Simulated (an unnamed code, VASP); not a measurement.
# Cross-check of YHg2 between VASP and the unnamed code

Aim: how closely do two programs agree when they are given the same cell, functional and k mesh? The cell is taken from a series of runs on this material, whose earlier steps may have relaxed, scaled, displaced or heated it; both programs get it as it stands.

Method: plane waves, with VASP 6.6.1 beside it; PBEsol, in the unnamed code.

### Step 1. Set-up

Symmetry: P6/mmm, No. 191, hexagonal system. The conventional cell has a = 4.838 Å, b = 4.838 Å, c = 3.406 Å, α = 90.00°, β = 90.00°, γ = 120.00°. Nearest to Y lie 12 Hg at 3.27 Å and 2 Y at 3.41 Å. Hg has 3 Hg at 2.79 Å and 6 Y at 3.27 Å nearest. Farther neighbours are not listed.

### Step 2. VASP: relaxation of cell and atoms, PBEsol, pair 1

The relaxed volume is the usual yardstick between codes: in a stiff, nearly cubic crystal its relative difference is about their pressure difference at one cell divided by the bulk modulus.

Lines of VASP's logs that name or quote its potential files are left out.

The input, INCAR:

```
SYSTEM = YHg2
PREC = Accurate
ENCUT = 500
EDIFF = 1E-07
NELM = 120
ISMEAR = 1
SIGMA = 0.2
LREAL = .FALSE.
ALGO = Normal
GGA = PS
NBANDS = 23
LASPH = .TRUE.
LORBIT = 11
LWAVE = .FALSE.
LCHARG = .FALSE.
ISIF = 3
IBRION = 2
NSW = 80
EDIFFG = -0.005
GGA_COMPAT = .FALSE.
NELMIN = 4
```

The input, POSCAR:

```
YHg2
1.0
    4.8384330000      0.0000000000      0.0000000000
   -2.4192160000      4.1902060000      0.0000000000
    0.0000000000      0.0000000000      3.4061950000
Y Hg
1 2
Direct
    0.0000000000      0.0000000000      0.0000000000
    0.3333333333      0.6666666667      0.5000000000
    0.6666666667      0.3333333333      0.5000000000
```

The input, KPOINTS:

```
Automatic mesh
0
Gamma
6 6 8
0 0 0
```

The projector-augmented-wave data sets are Y_sv and Hg (PBE family, release 64).

Run with:

```
$ mpirun -np 1 vasp_std
```

Numbers of over 12 decimals in the logs are rounded to 6 here.

Log:

```text
[banner, memory and clock lines left out]
running    1 mpi-ranks, on    1 nodes
 distrk:  each k-point on    1 cores,    1 groups
 distr:  one band on    1 cores,    1 groups

 POSCAR found type information on POSCAR Y Hg
 POSCAR found :  2 types and       3 ions
|                                                                             |
|               ----> ADVICE to this user running VASP <----                  |
|                                                                             |
|     You enforced a specific xc type in the INCAR file but a different       |
|     [... a line on the potential file left out ...]
|     I HOPE YOU KNOW WHAT YOU ARE DOING!                                     |
|                                                                             |

 LDA part: xc-table for (Slater+PW92), standard interpolation
 POSCAR, INCAR and KPOINTS ok, starting setup
 FFT: planning ... GRIDC
 FFT: planning ... GRID_SOFT
 FFT: planning ... GRID
 WAVECAR not read
 entering main loop
       N       E                     dE             d eps       ncg     rms          rms(c)
DAV:   1     0.240043571795E+03    0.24004E+03   -0.17639E+04  1610   0.144E+03
DAV:   2    -0.144212419966E+01   -0.24149E+03   -0.23247E+03  1722   0.371E+02
DAV:   3    -0.100831038217E+02   -0.86410E+01   -0.85469E+01  2253   0.661E+01
DAV:   4    -0.102528602040E+02   -0.16976E+00   -0.16948E+00  2027   0.708E+00
DAV:   5    -0.102555564582E+02   -0.26963E-02   -0.26959E-02  2055   0.705E-01    0.282E+01
DAV:   6    -0.966998153295E+01    0.58557E+00   -0.13063E+00  1708   0.106E+01    0.170E+01
DAV:   7    -0.956604004868E+01    0.10394E+00   -0.51498E-01  1940   0.448E+00    0.413E+00
DAV:   8    -0.956368492860E+01    0.23551E-02   -0.34147E-02  1947   0.130E+00    0.574E-01
DAV:   9    -0.956161399649E+01    0.20709E-02   -0.95597E-03  1834   0.626E-01    0.154E-01
DAV:  10    -0.956163119070E+01   -0.17194E-04   -0.65830E-04  1941   0.128E-01    0.259E-02
DAV:  11    -0.956163363581E+01   -0.24451E-05   -0.19130E-05  1922   0.298E-02    0.933E-03
DAV:  12    -0.956163526077E+01   -0.16250E-05   -0.18702E-06  1912   0.121E-02    0.209E-03
DAV:  13    -0.956163544931E+01   -0.18854E-06   -0.43267E-08  1065   0.177E-03    0.917E-04
DAV:  14    -0.956163543799E+01    0.11322E-07   -0.13133E-08   861   0.916E-04
   1 F= -.95616354E+01 E0= -.95622240E+01  d E =-.956164E+01
[...]
2 F= -.95622122E+01 E0= -.95631517E+01  d E =-.576805E-03
[...]
3 F= -.95625016E+01 E0= -.95633150E+01  d E =-.866141E-03
[...]
4 F= -.95626956E+01 E0= -.95636298E+01  d E =-.193974E-03
[...]
5 F= -.95627752E+01 E0= -.95638162E+01  d E =-.273580E-03
 curvature:  -1.03 expect dE=-0.575E-05 dE for cont linesearch -0.547E-05
 ZBRENT: extrapolating
 opt :   2.0349  next Energy=    -9.562781 (dE=-0.279E-03)
 bond charge predicted
       N       E                     dE             d eps       ncg     rms          rms(c)
DAV:   1    -0.956292855376E+01   -0.15344E-03   -0.55350E-03  1645   0.555E-01    0.788E-02
DAV:   2    -0.956281123023E+01    0.11732E-03   -0.26383E-04  1799   0.147E-01    0.313E-02
DAV:   3    -0.956278559313E+01    0.25637E-04   -0.35405E-05  1999   0.389E-02    0.172E-02
DAV:   4    -0.956278129642E+01    0.42967E-05   -0.12833E-05  2359   0.214E-02    0.677E-03
DAV:   5    -0.956278181321E+01   -0.51678E-06   -0.11553E-06  1894   0.682E-03    0.307E-03
DAV:   6    -0.956278199633E+01   -0.18312E-06   -0.14861E-07  1127   0.328E-03    0.112E-03
DAV:   7    -0.956278201178E+01   -0.15451E-07   -0.26381E-08   812   0.160E-03
   6 F= -.95627820E+01 E0= -.95638617E+01  d E =-.280433E-03
 curvature:  -1.10 expect dE=-0.489E-07 dE for cont linesearch -0.197E-08
 trial: gam=-0.00083 g(F)=  0.518E-45 g(S)=  0.443E-07 ort =-0.718E-06 (trialstep = 0.115E+01)
 search vector abs. value=  0.458E-07
 reached required accuracy - stopping structural energy minimisation
```

Parts of OUTCAR (step 2):

```text
ion  position               nearest neighbor table
   1  0.000  0.000  0.000-   2 3.27   3 3.27   2 3.27   3 3.27   2 3.27   2 3.27   3 3.27   3 3.27
                             3 3.27   3 3.27   2 3.27   2 3.27
   2  0.333  0.667  0.500-   3 2.79   3 2.79   3 2.79   1 3.27   1 3.27   1 3.27   1 3.27   1 3.27
                             1 3.27
   3  0.667  0.333  0.500-   2 2.79   2 2.79   2 2.79   1 3.27   1 3.27   1 3.27   1 3.27   1 3.27
                             1 3.27

  LATTYP: Found a hexagonal cell.
 ALAT       =     4.8384330000
 C/A-ratio  =     0.7039872207

 Subroutine GETGRP returns: Found 24 space group operations
 (whereof 24 operations were pure point group operations)

The static configuration has the point symmetry D_6h.

 Found     35 irreducible k-points:

   k-points           NKPTS =     35   k-points in BZ     NKDIM =     35   number of bands    NBANDS=     23

   dimension x,y,z NGX =    36 NGY =   36 NGZ =   28
   dimension x,y,z NGXF=    72 NGYF=   72 NGZF=   56

   ENCUT  =  500.0 eV  36.75 Ry    6.06 a.u.   8.82  8.82  6.21*2*pi/ulx,y,z

   NELECT =      35.0000    total number of electrons

 k-points in reciprocal lattice and weights: Automatic mesh
   0.00000000  0.00000000  0.00000000       0.003
   0.16666667  0.00000000  0.00000000       0.021
   0.33333333  0.00000000  0.00000000       0.021
   0.50000000  0.00000000  0.00000000       0.010
   0.16666667  0.16666667  0.00000000       0.021
   0.33333333  0.16666667  0.00000000       0.042
   0.33333333  0.33333333  0.00000000       0.007
   0.00000000  0.00000000  0.12500000       0.007
   0.16666667  0.00000000  0.12500000       0.042
[...]
0.33333333  0.16666667  0.50000000       0.042
   0.33333333  0.33333333  0.50000000       0.007

 average (electrostatic) potential at core
       1 -37.0084       2 -39.7765       3 -39.7765

 E-fermi :   4.0009

 k-point     1 :       0.0000    0.0000    0.0000
  band No.  band energies     occupation
    ...
     14      -2.7561      2.00000
     15      -2.7561      2.00000
     16       2.9507      2.00000
     17       2.9507      2.00000
     18       3.7513      2.07075
     19       4.1907     -0.03803
     20       7.5573     -0.00000
     21       7.5573     -0.00000
     22       8.4285      0.00000
     23       8.4285      0.00000

 k-point     2 :       0.1667    0.0000    0.0000
  band No.  band energies     occupation
    ...
     14      -2.7720      2.00000
     15      -2.7163      2.00000
     16       1.5731      2.00000
     17       3.0015      2.00000
     18       3.7250      2.06498
     19       5.8595     -0.00000
     20       7.1283     -0.00000
     21       7.1308     -0.00000
     22       7.5787     -0.00000
     23       7.5987     -0.00000

 k-point     3 :       0.3333    0.0000    0.0000
  band No.  band energies     occupation
    ...
     14      -2.7393      2.00000
     15      -2.6464      2.00000
     16      -0.1138      2.00000
     17       3.1513      2.00000
     18       3.5786      2.01097
     19       5.8066     -0.00000
     20       6.4603     -0.00000
     21       6.7438     -0.00000
     22       7.6218     -0.00000
     23       8.1588      0.00000

  Total       -0.0011701     -0.0011701     -0.0001377     -0.0000000     -0.0000000     -0.0000000
  in kB       -0.0270541     -0.0270541     -0.0031843     -0.0000000     -0.0000000     -0.0000000
  external PRESSURE =      -0.0190975 kB  Pullay stress =       0.0000000 kB

  energy-cutoff  :      500.00
  volume of cell :       69.29
      direct lattice vectors                 reciprocal lattice vectors
     4.857064978  0.000000002  0.000000000     0.205885654  0.118868110  0.000000000
    -2.428531985  4.206341767 -0.000000000    -0.000000000  0.237736269  0.000000000
    -0.000000000 -0.000000000  3.391654234    -0.000000000  0.000000000  0.294841376

 POSITION                                       TOTAL-FORCE (eV/Angst)
 -----------------------------------------------------------------------------------
      0.00000      0.00000      0.00000         0.000000     -0.000000      0.000000
      0.00000      2.80423      1.69583        -0.000000     -0.000000      0.000000
      2.42853      1.40211      1.69583         0.000000      0.000000     -0.000000
 -----------------------------------------------------------------------------------
    total drift:                                0.000000      0.000000     -0.000000

  FREE ENERGIE OF THE ION-ELECTRON SYSTEM (eV)
  ---------------------------------------------------
  free  energy   TOTEN  =        -9.5627820118 eV

  energy  without entropy=       -9.5660211501  energy(sigma->0) =       -9.56386172

 reached required accuracy - stopping structural energy minimisation

 total charge
# of ion       s       p       d       f       tot
--------------------------------------------------
    1        2.192   6.281   0.912   0.025   9.410
    2        0.836   0.525   9.236   0.000  10.596
    3        0.836   0.525   9.236   0.000  10.596
--------------------------------------------------
tot          3.863   7.331  19.384   0.025  30.602

[... 3 further parts left out ...]
```

CONTCAR:

```
YHg2
   1.00000000000000
     4.8570649782728976    0.0000000022248360    0.0000000000000000
    -2.4285319852842702    4.2063417666370402   -0.0000000000000000
    -0.0000000000000000   -0.0000000000000000    3.3916542344358036
  Y               Hg
     1     2
Direct
     0.0000000000000000    0.0000000000000000    0.0000000000000000
     0.3333333332999970    0.6666666667000030    0.5000000000000000
     0.6666666667000030    0.3333333332999970    0.5000000000000000
```

The run keeps the 24 symmetry operations of its start, so it cannot find a distortion of lower symmetry.

### Step 3. The unnamed code: relaxation of cell and atoms, PBEsol, pair 1

The unnamed code runs on its default PAW (the set named soft_2) files.

The same cell, functional, mesh and smearing now go to the unnamed code, which takes its cutoff from its data sets.

The input, input.yaml:

```yaml
crystal:
  lattice:
    - [4.8384329169, 0.0, 0.0]
    - [-2.4192164585, 4.1902058206, 0.0]
    - [0.0, 0.0, 3.4061948948]
  atoms:
    - { symbol: "Y", position: [0.0, 0.0, 0.0] }
    - { symbol: Hg, position: [0.3333333333, 0.6666666667, 0.5] }
    - { symbol: Hg, position: [0.6666666667, 0.3333333333, 0.5] }
kpoints:
  mp_grid: { grid: [6, 6, 8] }
hamiltonian:
  xc: pbesol
scf:
  occupations: { method: methfessel_paxton, width: 0.2 }
output:
  forces: true
  stress: true
  eigenvalues: true
relax:
  adjacent_minimum: "off"
  f_tol: 0.001
  max_steps: 60
  cell: { stress_tol: 0.01 }
```

Run with:

```
$ dft run input.yaml --threads 4 --pin off --max-ram 8192MiB --backend cpu --events-out ev --progress --plain --runs-dir out
```

Log:

```text
Engine: dft, aarch64-unknown-linux-gnu
Pseudopotentials: kind: paw
Pseudopotential: Y, paw, valence charge 11, recommended cutoff 420 eV (normal), Y.paw
Pseudopotential: Hg, paw, valence charge 20, recommended cutoff 420 eV (normal), Hg.paw
Functional definition: PBEsol
  exchange = pbesol_x
  correlation = pbesol_c
Crystal: 3 atoms, lattice volume = 69.057 Å³
Basis set: ecut = 420 eV, 1301 PW (Γ), exchange–correlation on 72×72×48 points (8 copies of the dense FFT grid, shifted against one another)
Bands: 31, of which v1, the nominal top of the filled ones, is band 26 counted from 1 (25 counted from 0)
Symmetry: 24 space group operations
Space group: P6/mmm (ITA 191), of the structure as read, at distance tolerance 4.1e-5 Å
k-points: 35 of 288
Non-local potential: Y, projectors of the file, l = 0: 3, l = 1: 2, l = 2: 2, l = 3: 1
Non-local potential: Hg, projectors of the file, l = 0: 3, l = 1: 2, l = 2: 2, l = 3: 1
PAW form: soft (Blöchl's): semilocal exchange-correlation on the pseudo side does not see the compensation charge
PAW frozen core: Y, regenerated for the run's functional, and the local potential with it (the file was generated under x = pbe(κ = 0.804, μ = 0.219515), c = pbe(β = 0.066725))
PAW frozen core: Hg, regenerated for the run's functional, and the local potential with it (the file was generated under x = pbe(κ = 0.804, μ = 0.219515), c = pbe(β = 0.066725))
PAW one-centre angular grid: Y, 590 points (default); XC on 64 Gauss nodes
PAW one-centre angular grid: Hg, 590 points (default); XC on 64 Gauss nodes
Initial density: superposition of atomic densities (neutral atoms: chi_scale 0, normalization atom), corrected by the library's trained network
Initial wavefunctions: pseudopotential atomic-orbital guess
Functional: x = pbesol(κ = 0.804, μ = 0.123457), c = pbesol(β = 0.046)
SCF iter   1: F=—  HF=-31132.737159 eV  |F-HF|=—  |Δ(HF+E_count)|=         —  Δρ=3.71e-3  dr2=1.48e-2  ethr=1.77e-3  ⟨swp⟩=5.2  Hψ=3653  notcnv=0
preconditioner: auto → Kerker (q_TF=auto, 2.594 Å⁻¹)  [metal: Δε(μ)=0.084 eV  Ē_g=12.120 eV  σ=0.200 eV  W_gap=0.35  n_scr=20 (ndim 8)  ℏωp=25.7 eV  f_vac=0.000  D(μ)=1.92/eV (n_scr^D=8)]
SCF iter   2: F=—  HF=-31132.735817 eV  |F-HF|=—  |Δ(HF+E_count)|=   1.34e-3  S|Δr|=    0.00e0  Δρ=2.12e-3  dr2=5.51e-3  ethr=2.90e-5  ⟨swp⟩=2.1  Hψ=1681  notcnv=0
SCF iter   3: F=—  HF=-31132.734223 eV  |F-HF|=—  |Δ(HF+E_count)|=   1.59e-3  S|Δr|=    0.00e0  Δρ=3.83e-4  dr2=1.34e-4  ethr=1.08e-5  ⟨swp⟩=2.2  Hψ=1600  notcnv=0
SCF iter   4: F=—  HF=-31132.734191 eV  |F-HF|=—  |Δ(HF+E_count)|=   3.21e-5  S|Δr|=    0.00e0  Δρ=1.49e-4  dr2=1.90e-5  ethr=2.63e-7  ⟨swp⟩=1.9  Hψ=1165  notcnv=0
SCF iter   5: F=—  HF=-31132.734206 eV  |F-HF|=—  |Δ(HF+E_count)|=   1.49e-5  S|Δr|=    0.00e0  Δρ=2.80e-5  dr2=5.25e-7  ethr=3.72e-8  ⟨swp⟩=2.5  Hψ=1537  notcnv=0
SCF iter   6: F=-31132.734206 eV  HF=-31132.734206 eV  |F-HF|=1.98e-9  |Δ(HF+E_count)|=   5.09e-8  S|Δr|=    0.00e0  Δρ=5.04e-6  dr2=1.13e-8  ethr=1.96e-10  ⟨swp⟩=6.9  Hψ=4320  notcnv=0
SCF 1 converged in 6 iterations: F = -31132.734206 eV  dr2 = 1.13e-8
  greatest PAW one-centre occupation: 1.000 electrons in one spin orbital (limit 2), on the Hg atom at site 2 (counted from 0), in its partial waves of l = 0
relax step   1: F+E_penalty+E_count = -31132.73420620 eV  Δ(F+E_penalty+E_count) = +0.000e0 eV  max|allowed force component| = 2.529e-16 eV/Å  Δτ_max = 0.0000 Å  P = +0.098 GPa  Ω = 69.057 Å³  (6 SCF iters, dr2 threshold 1.00e-7 eV, accepted)
[...]
relax step   2: F+E_penalty+E_count = -31132.73435046 eV  Δ(F+E_penalty+E_count) = -1.443e-4 eV  max|allowed force component| = 1.480e-16 eV/Å  Δτ_max = 0.0000 Å  P = -0.090 GPa  Ω = 69.152 Å³  energy of the carried Pulay correction = -2.165e-5 eV  (5 SCF iters, dr2 threshold 9.65e-8 eV, accepted)
[...]
relax step   3: F+E_penalty+E_count = -31132.73439518 eV  Δ(F+E_penalty+E_count) = -4.472e-5 eV  max|allowed force component| = 1.295e-16 eV/Å  Δτ_max = 0.0000 Å  P = +0.004 GPa  Ω = 69.057 Å³  energy of the carried Pulay correction = -2.641e-6 eV  (5 SCF iters, dr2 threshold 2.27e-8 eV, accepted)
[...]
relax step   4: F+E_penalty+E_count = -31132.73439542 eV  Δ(F+E_penalty+E_count) = -2.402e-7 eV  max|allowed force component| = 1.110e-16 eV/Å  Δτ_max = 0.0000 Å  P = +0.004 GPa  Ω = 69.057 Å³  stress off target by 7.95e-3 GPa  SCF on the basis re-selected at this cell (its energy is not comparable with the rows above)  (5 SCF iters)
basis re-selected at this cell: Δ(F+E_penalty+E_count) = -2.402e-7 eV, ΔP = -0.000 GPa vs the last step (what re-selecting the basis moved, of the pressure what is left beyond the Pulay correction that the steps carried, after the strain that the cell walked since its last selection, with what the two solves' SCF thresholds leave and, on support functions, any second-order correction that the steps lacked; it is no m [...]
SCF converged after 5 iterations
Stability not checked: this state was not tested for a lower state beside it, because cold or Methfessel-Paxton smearing, or corrected tetrahedra, fill the levels in a way that the test cannot read (fill_not_monotonic; see scf.lower_state_search)
Free energy (F): -31132.734395 eV
Harris-Foulkes:  -31132.734395 eV  (|F-HF|=0.00e0)
Internal energy: -31132.736774 eV  (E = F + TS)
E sigma→0 (E₀):  -31132.734990 eV
Entropy (-TS):   0.002379 eV (0.793 meV/atom)
Fermi energy:    15.286072 eV
--- Per-component energies (eV) ---
  E_band       = -846.500024
  E_kinetic    = 1513.774834
  E_local      = -5898.261150  (includes V_loc(G=0)·N_el)
  E_nonlocal   = 198.143321
  E_hartree    = 2501.046568
  E_xc         = -613.010603
  E_vxc        = -726.154137  (∫ρ·V_xc dr)
  E_paw        = -22370.947950  (= ΣΔE_a)
  E_vpaw       = -936.097746  (= ΣTr[D̂ρ^β])
  E_aug_tail   = 0.001778  (compensation charges beyond the density's cutoff)
  E_ewald      = -6464.289648
  E_core_change = 0.806075  (= ΣΔE_core)
  E_smearing   = 0.002379  (= −TS)
  E_closure    = -0.000000  (closes the sum)
  Σ components = -31132.734395   (vs F -31132.734395, Δ=0.00e0)
--- Forces (eV/Å), atoms counted from 1 ---
  atom   1  Y      0.00000000     0.00000000     0.00000000
  atom   2  Hg     0.00000000    -0.00000000     0.00000000
  atom   3  Hg    -0.00000000     0.00000000     0.00000000
  max |Σ_I F_I| component: 1.85e-17 eV/Å
--- Stress (GPa, compression-positive) ---
        0.001431       0.000000       0.000000
       -0.000000       0.001431       0.000000
        0.000000       0.000000       0.007952
  P = ⅓ Tr σ = 0.0036 GPa (0.036 kbar)
--- Band table (eV; the first three rows and the last of 35) ---
  k-point 0: bands = [... 22 lower, 8.5197, 14.2395, 14.2395, 15.0405, 15.5218, 18.8241, 18.8241, 19.7468, ... 1 higher]
  k-point 1: bands = [... 22 lower, 8.4849, 14.5473, 14.5473, 15.3641, 15.6554, 17.9680, 17.9680, 18.9686, ... 1 higher]
  k-point 2: bands = [... 22 lower, 8.4431, 15.2737, 15.3877, 15.3877, 16.1013, 17.0344, 17.0344, 17.7787, ... 1 higher]
  k-point 34: bands = [... 22 lower, 11.1691, 11.1691, 14.4619, 14.4619, 14.8675, 18.1999, 18.6862, 18.6862, ... 1 higher]
--- Relaxed structure (3 steps of the walk, 3 accepted, 1 SCFs on fresh bases) ---
  F+E_penalty+E_count = -31132.73439542 eV   max|allowed force component| = 1.110e-16 eV/Å   (the final SCF, on the basis selected at the relaxed cell)
  cell:  # Å, volume = 69.0572 Å³
    - [4.845719, 2.8911033785331137e-11, 0.0]
    - [-2.422860, 4.196516, 0.0]
    - [0.0, 0.0, 3.395954]
  atoms:
    - { symbol: Y, position: [0, 0, 0.0] }
    - { symbol: Hg, position: [0.333333, 0.666667, 0.5] }
    - { symbol: Hg, position: [0.666667, 0.333333, 0.5] }
```

Wall time 3.3 s (4 threads of Arm Neoverse V2, shared host); peak memory 0.41 GiB.

The column dr2 measures how far the density is from self-consistency, as an energy; F and HF (Harris–Foulkes) agree once it is small.

### Step 4. Side by side

Known differences besides the potentials themselves: the data sets hold 51 valence electrons in the unnamed code (on its default PAW (the set named soft_2) files) and 35 in VASP; the cutoff is 420 eV in the unnamed code and 500 eV in VASP; the unnamed code makes its cores anew for this functional, VASP keeps those of its PBE data sets; the unnamed code adds a Pulay correction to the stress that steers its cell, VASP none. Total energies have different zeros and are not compared.

The two programs side by side:

```csv
quantity,unnamed code,VASP,difference
volume (Å³),69.06,69.29,-0.34 %
"edge a after relaxation, in the typed setting (Å)",4.846,4.857,-0.23 %
"edge c after relaxation, in the typed setting (Å)",3.396,3.392,+0.13 %
```

[end of part 1 of 2]

[Lines on the potential files, build, host, timing and source positions are cut from VASP's logs without a mark.]

[Logs are printed without paths, hosts, clocks, repeated set-up lines and the standing remarks that a program may print on its own settings, such as how far it seeks lower states.]

[Hosts, paths, dates, database ids (printed as entryN), source tags and the programs' standing remarks are cut or masked in the printed files.]

[VASP runs that did not converge can be left out without a line of their own.]
